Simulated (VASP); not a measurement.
Input of a VASP 6.6.1 run:

File INCAR:

```
SYSTEM = NbRu
PREC     = Accurate       ! precision mode
ENCUT    = 520            ! plane-wave cutoff, eV
EDIFF    = 1E-6           ! SCF threshold, eV
ISMEAR   = 0              ! smearing method
SIGMA    = 0.1            ! smearing width, eV
LREAL    = .FALSE.        ! projectors in reciprocal space
LASPH    = .TRUE.         ! aspherical terms in the spheres
NELM     = 100            ! most SCF steps
ALGO     = Normal         ! electronic algorithm
ISIF     = 2              ! what is computed and relaxed
LWAVE    = .FALSE.        ! write WAVECAR
LCHARG   = .FALSE.        ! write CHGCAR
GGA      = PE             ! functional
NBANDS   = 20             ! bands
```

The input KPOINTS:

```
regular mesh
0
G
  6 6 6
  0 0 0
```

The input POSCAR:

```
NbRu
1.0
    3.0591201475      0.0000000000      0.0000000000
    0.0000000000      3.0591201475      0.0000000000
    0.0000000000      0.0000000000      3.4166985084
Nb Ru
1 1
Direct
    0.0000000000      0.0000000000      0.0000000000
    0.5000000000      0.5000000000      0.5000000000
```

Potentials or basis: VASP PAW PBE potentials, release 64 (Nb_sv, Ru_pv).

Launch:

```console
$ cat potpaw_PBE.64/Nb_sv/POTCAR potpaw_PBE.64/Ru_pv/POTCAR > POTCAR
$ mpirun -np 1 vasp_std > vasp.out
```

(1) What does it give for the band gap on the k mesh?

(2) What does it give for the pressure?

## Answers

(1) none (metal or under the smearing width).

(2) -0.4 GPa.

The PBE single point behind this (2 atoms in its input) needed 11 s of wall time on one MPI rank of Intel Xeon Platinum 8488C (Sapphire Rapids). The host was shared, so the time is rough.
